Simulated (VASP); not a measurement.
# Settings for BeTe: free-energy difference between two settings

BeTe, F-43m (no. 216), 8 atoms in the cell. PBE, thermodynamic integration between two settings; PAW potentials Te, Be (PBE set). VASP 6.6.1.

Wanted: free-energy difference within 2 meV/atom.

Temperature (K): 750; Difference taken: PBE less revPBE.

The series start from Coupling points: 2; Time per coupling point (ps): 0.3. Each series keeps the choices made before it, and each single choice may use up half of a tolerance.

## Coupling points

| Coupling points | Free-energy difference (meV/atom) | Time (s) |
|---|---|---|
| 1 | -264.1 | 107 |
| 2 | -264.1 | 217 |
| 3 (reference) | -264.1 | 324 |

Chosen: 1, the loosest value from which every tighter one stays within half of the tolerance.

## Time per coupling point (ps)

| Time per coupling point (ps) | Free-energy difference (meV/atom) | Time (s) |
|---|---|---|
| 0.1 | -264.5 | 38 |
| 0.3 | -264.1 | 107 |
| 0.6 (reference) | -264.2 | 216 |

Chosen: 0.1.

A joint check of all choices isn't shown.

## The input

01/INCAR:
```
PREC = Normal
ENCUT = 280
EDIFF = 1e-05
LREAL = .FALSE.
ALGO = Fast
NELMIN = 4
NELM = 100
ISYM = 0
ISMEAR = 0
SIGMA = 0.05
LWAVE = .FALSE.
LCHARG = .FALSE.
IBRION = 0
ISIF = 2
TEBEG = 750
POTIM = 3.0
RANDOM_SEED = 970465 0 0
MDALGO = 2
SMASS = 0
VCAIMAGES = 0.5
NCORE_IN_IMAGE1 = 2
NSW = 33
GGA = PE
```

02/INCAR:
```
PREC = Normal
ENCUT = 280
EDIFF = 1e-05
LREAL = .FALSE.
ALGO = Fast
NELMIN = 4
NELM = 100
ISYM = 0
ISMEAR = 0
SIGMA = 0.05
LWAVE = .FALSE.
LCHARG = .FALSE.
IBRION = 0
ISIF = 2
TEBEG = 750
POTIM = 3.0
RANDOM_SEED = 970465 0 0
MDALGO = 2
SMASS = 0
VCAIMAGES = 0.5
NCORE_IN_IMAGE1 = 2
NSW = 33
GGA = RE
```

INCAR:
```
PREC = Normal
ENCUT = 280
EDIFF = 1E-5
LREAL = F
ALGO = Fast
NELMIN = 4
NELM = 100
ISYM = 0
ISMEAR = 0
SIGMA = 0.05
LWAVE = F
LCHARG = F
IBRION = 0
ISIF = 2
TEBEG = 750
POTIM = 3.0
RANDOM_SEED = 970465 0 0
MDALGO = 2
SMASS = 0
VCAIMAGES = 0.5
NCORE_IN_IMAGE1 = 2
NSW = 33
```

01/KPOINTS:
```
k-points
0
Gamma
  2 2 2
```

02/KPOINTS:
```
k-points
0
Gamma
  2 2 2
```

KPOINTS:
```
k-points
0
Gamma
  2 2 2
```

01/POSCAR:
```
BeTe
1.0
    5.5400000000      0.0000000000      0.0000000000
    0.0000000000      5.5400000000      0.0000000000
    0.0000000000      0.0000000000      5.5400000000
Te Be
4 4
Direct
    0.2500000000      0.2500000000      0.2500000000
    0.2500000000      0.7500000000      0.7500000000
    0.7500000000      0.2500000000      0.7500000000
    0.7500000000      0.7500000000      0.2500000000
    0.0000000000      0.0000000000      0.0000000000
    0.0000000000      0.5000000000      0.5000000000
    0.5000000000      0.0000000000      0.5000000000
    0.5000000000      0.5000000000      0.0000000000
```

02/POSCAR:
```
BeTe
1.0
    5.5400000000      0.0000000000      0.0000000000
    0.0000000000      5.5400000000      0.0000000000
    0.0000000000      0.0000000000      5.5400000000
Te Be
4 4
Direct
    0.2500000000      0.2500000000      0.2500000000
    0.2500000000      0.7500000000      0.7500000000
    0.7500000000      0.2500000000      0.7500000000
    0.7500000000      0.7500000000      0.2500000000
    0.0000000000      0.0000000000      0.0000000000
    0.0000000000      0.5000000000      0.5000000000
    0.5000000000      0.0000000000      0.5000000000
    0.5000000000      0.5000000000      0.0000000000
```

Commands:
```
cat potpaw_PBE.64/Te/POTCAR potpaw_PBE.64/Be/POTCAR > POTCAR
mpirun -np 4 vasp_std > vasp.out
```

The chosen input took VASP 6.6.1 38 s on 4 cores (Intel Xeon Platinum 8259CL @ 2.50GHz (Skylake/Cascade Lake)), a shared host.
